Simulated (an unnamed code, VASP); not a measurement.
# Cross-check of InAs between VASP and the unnamed code

Aim: how closely do two programs agree when they are given the same cell, functional and k mesh? The cell is taken from a series of runs on this material, whose earlier steps may have relaxed, scaled, displaced or heated it; both programs get it as it stands.

Calculated with the unnamed code; plane waves, with VASP 6.6.1 beside it; LDA.

## (1) Set-up

Symmetry: F-43m, No. 216, cubic system. Conventional cell: a = 6.005 Å, b = 6.005 Å, c = 6.005 Å, α = 90.00°, β = 90.00°, γ = 90.00°. Nearest to As lie 4 In at 2.60 Å. In has 4 As at 2.60 Å nearest. Farther neighbours are not listed.

As a file:

```cif
data_structure
_symmetry_space_group_name_H-M 'F-43m'
_symmetry_Int_Tables_number 216
_cell_length_a 6.0054
_cell_length_b 6.0054
_cell_length_c 6.0054
_cell_angle_alpha 90.000
_cell_angle_beta 90.000
_cell_angle_gamma 90.000
_cell_volume 216.59
loop_
_atom_site_label
_atom_site_type_symbol
_atom_site_symmetry_multiplicity
_atom_site_Wyckoff_symbol
_atom_site_fract_x
_atom_site_fract_y
_atom_site_fract_z
_atom_site_occupancy
As1 As 4 a 0.00000 0.00000 0.00000 1
In1 In 4 c 0.25000 0.25000 0.25000 1
```

## (2) the unnamed code: zone-centre phonons, LDA

The unnamed code runs on its PAW soft_1 files.

Second derivatives magnify differences that forces hide, and they need a tight electronic threshold.

The input, input.yaml:

```yaml
crystal:
  lattice:
    - [-0.0005668836, 3.0024295251, 3.0024295251]
    - [3.0024295251, -0.0005668836, 3.0024295251]
    - [3.0024295251, 3.0024295251, -0.0005668836]
  atoms:
    - { symbol: As, position: [0.7499729673, 0.7499729673, 0.7499729673] }
    - { symbol: In, position: [2.70327e-05, 2.70327e-05, 2.70327e-05] }
kpoints:
  mp_grid: { grid: [12, 12, 12], shift: [0.5, 0.5, 0.5] }
hamiltonian:
  xc: lda
  pseudopotentials: { kind: paw, paw: { folder: soft_1 }, xc_functional: pbe }
scf:
  occupations: { method: gaussian, width: 0.015 }
output:
  eigenvalues: true
phonons:
  method: dfpt
```

Command:

```console
dft run input.yaml --threads 4 --pin off --max-ram 10240MiB --backend cpu --events-out ev --progress --plain --runs-dir out
```

Numbers of over 12 decimals in the logs are rounded to 6 here.

What it wrote:

```text
Engine: dft, x86_64-unknown-linux-gnu
Pseudopotentials: kind: paw
Pseudopotential: As, paw, valence charge 15, recommended cutoff 420 eV (normal), soft_1/As.paw
Pseudopotential: In, paw, valence charge 13, recommended cutoff 420 eV (normal), soft_1/In.paw
Functional definition: SPW92
  exchange = slater_x
  correlation = pw_c
Crystal: 2 atoms, lattice volume = 54.147 Å³
Basis set: ecut = 420 eV, 1067 PW (Γ), exchange–correlation on 60×60×60 points (8 copies of the dense FFT grid, shifted against one another)
Bands: 18, of which v1, the nominal top of the filled ones, is band 14 counted from 1 (13 counted from 0)
Symmetry: 6 space group operations
k-points: 468 of 1728 (irreducible under 2 space group operations, time reversal used)
Non-local potential: As, projectors of the file, l = 0: 2, l = 1: 2, l = 2: 3, l = 3: 1
Non-local potential: In, projectors of the file, l = 0: 2, l = 1: 2, l = 2: 2, l = 3: 1
PAW form: soft (Blöchl's): semilocal exchange-correlation on the pseudo side does not see the compensation charge
PAW frozen core: As, regenerated for the run's functional, and the local potential with it (the file was generated under x = pbe(κ = 0.804, μ = 0.219515), c = pbe(β = 0.066725))
PAW frozen core: In, regenerated for the run's functional, and the local potential with it (the file was generated under x = pbe(κ = 0.804, μ = 0.219515), c = pbe(β = 0.066725))
PAW one-centre angular grid: As, 590 points (default); XC on 64 Gauss nodes
PAW one-centre angular grid: In, 590 points (default); XC on 64 Gauss nodes
Initial density: superposition of atomic densities (chi_scale 0.1, normalization cell, long waves kept (reshape's long-wave potential 0.00 eV rms))
Initial wavefunctions: pseudopotential atomic-orbital guess
Functional: x = slater, c = lda
SCF iter   1: F=—  HF=-10231.430558 eV  |F-HF|=—  |Δ(HF+E_count)|=         —  Δρ=2.84e-2  dr2=3.88e-1  ethr=3.10e-3  ⟨swp⟩=6.0  Hψ=42380  notcnv=0
preconditioner: auto → none  [insulator: Δε(μ)=0.456 eV  Ē_g=14.753 eV  σ=0.015 eV  W_gap=1.00  n_scr=14 (ndim 8)  ℏωp=21.4 eV  f_vac=0.005  D(μ)=0.00/eV (n_scr^D=0)  ε∞_Penn≈3.1]
SCF iter   2: F=—  HF=-10231.319866 eV  |F-HF|=—  |Δ(HF+E_count)|=   1.11e-1  Δρ=1.26e-2  dr2=6.41e-2  ethr=1.38e-3  ⟨swp⟩=2.0  Hψ=14040  notcnv=0
SCF iter   3: F=—  HF=-10231.305130 eV  |F-HF|=—  |Δ(HF+E_count)|=   1.47e-2  Δρ=2.58e-3  dr2=7.92e-3  ethr=2.29e-4  ⟨swp⟩=2.8  Hψ=16488  notcnv=0
SCF iter   4: F=—  HF=-10231.301663 eV  |F-HF|=—  |Δ(HF+E_count)|=   3.47e-3  Δρ=6.93e-4  dr2=1.24e-4  ethr=2.83e-5  ⟨swp⟩=3.0  Hψ=18456  notcnv=0
SCF iter   5: F=—  HF=-10231.301687 eV  |F-HF|=—  |Δ(HF+E_count)|=   2.41e-5  Δρ=1.81e-4  dr2=5.95e-6  ethr=4.42e-7  ⟨swp⟩=3.0  Hψ=16808  notcnv=0
SCF iter   6: F=—  HF=-10231.301692 eV  |F-HF|=—  |Δ(HF+E_count)|=   5.25e-6  Δρ=1.39e-5  dr2=4.55e-8  ethr=2.13e-8  ⟨swp⟩=2.0  Hψ=14908  notcnv=0
SCF iter   7: F=—  HF=-10231.301692 eV  |F-HF|=—  |Δ(HF+E_count)|=   4.09e-7  Δρ=2.33e-6  dr2=2.56e-9  ethr=1.63e-10  ⟨swp⟩=2.0  Hψ=14964  notcnv=0
SCF iter   8: F=—  HF=-10231.301692 eV  |F-HF|=—  |Δ(HF+E_count)|=   1.80e-9  Δρ=4.90e-7  dr2=7.26e-11  ethr=9.15e-12  ⟨swp⟩=2.0  Hψ=14976  notcnv=0
SCF iter   9: F=-10231.301692 eV  HF=-10231.301692 eV  |F-HF|=1.82e-12  |Δ(HF+E_count)|=  2.00e-11  Δρ=8.31e-8  dr2=1.42e-12  ethr=1.00e-12  ⟨swp⟩=6.0  Hψ=36303  notcnv=0
SCF 1 converged in 9 iterations: F = -10231.301692 eV  dr2 = 1.42e-12
  greatest PAW one-centre occupation: 0.999 electrons in one spin orbital (limit 2), on the As atom at site 0 (counted from 0), in its partial waves of l = 2
DFPT response loops at Γ: preconditioner auto → none (the input reference at scf.mixing.eps_inf says where Resta's filter doesn't serve); β = 0.50; Broyden in place of MSR1
SCF converged after 9 iterations
Free energy (F): -10231.301692 eV
Harris-Foulkes:  -10231.301692 eV  (|F-HF|=1.82e-12)
Internal energy: -10231.301692 eV  (E = F + TS)
E sigma→0 (E₀):  -10231.301692 eV
Fermi energy:    7.803119 eV
--- Per-component energies (eV) ---
  E_band       = -320.673811
  E_kinetic    = 318.947122
  E_local      = -3458.232833  (includes V_loc(G=0)·N_el)
  E_nonlocal   = -59.450095
  E_hartree    = 1720.179519
  E_xc         = -212.548052
  E_vxc        = -164.953466  (∫ρ·V_xc dr)
  E_paw        = -6001.888482  (= ΣΔE_a)
  E_vpaw       = -397.343663  (= ΣTr[D̂ρ^β])
  E_aug_tail   = 0.000078  (compensation charges beyond the density's cutoff)
  E_ewald      = -2540.668713
  E_core_change = 2.359764  (= ΣΔE_core)
  E_smearing   = -0.000000  (= −TS)
  E_closure    = 0.000000  (closes the sum)
  Σ components = -10231.301692   (vs F -10231.301692, Δ=0.00e0)
--- Band table (eV; the first three rows and the last of 468) ---
  k-point 0: bands = [... 10 lower, -4.4185, 6.8777, 7.6101, 7.6101, 7.9958, 11.4808, 11.5170, 11.5170]
  k-point 1: bands = [... 10 lower, -4.3178, 5.9927, 7.3343, 7.5600, 8.6154, 11.4346, 11.6065, 11.8860]
  k-point 2: bands = [... 10 lower, -4.0774, 4.7956, 7.0228, 7.3513, 8.9435, 11.7754, 11.8927, 12.3360]
  k-point 467: bands = [... 10 lower, -2.8888, 1.7065, 6.4492, 6.5740, 8.6428, 12.1869, 12.3368, 14.4366]
--- Phonons (Γ-DFPT): 2 representative perturbations + reference, on 468 of 1728 k-points (Σ response iterations 6) ---
  k mesh reduced under 2 symmetry operations, with k and −k counted as one. Each operation leaves every solved perturbation unchanged. A smaller set is not used because it would not reduce the number of displacements times k-points to solve
  ASR residual: 9.465e-5 → 0.000e0 eV/Å²; symmetrization residual: 2.124e-5 eV/Å²
  ASR residual per site (eV/Å²): 4.61e-5 9.47e-5
  Γ frequencies (cm⁻¹): 0.00 0.00 0.00 218.10 218.10 218.22
  non-analytic LO–TO correction: not included (Born effective charges unavailable; polar crystals: no LO–TO splitting at Γ)
```

Wall time 28 s (4 threads of AMD EPYC 7B13 (Zen 3), shared host); peak memory 1.5 GiB.

(Continued in part 2 of 3.)

[Lines on the potential files, build, host, timing and source positions are cut from VASP's logs without a mark.]

[Logs are printed without paths, hosts, clocks, repeated set-up lines and the standing remarks that a program may print on its own settings, such as how far it seeks lower states.]

[Hosts, paths, dates, database ids (printed as entryN), source tags and the programs' standing remarks are cut or masked in the printed files.]

[VASP runs that did not converge can be left out without a line of their own.]
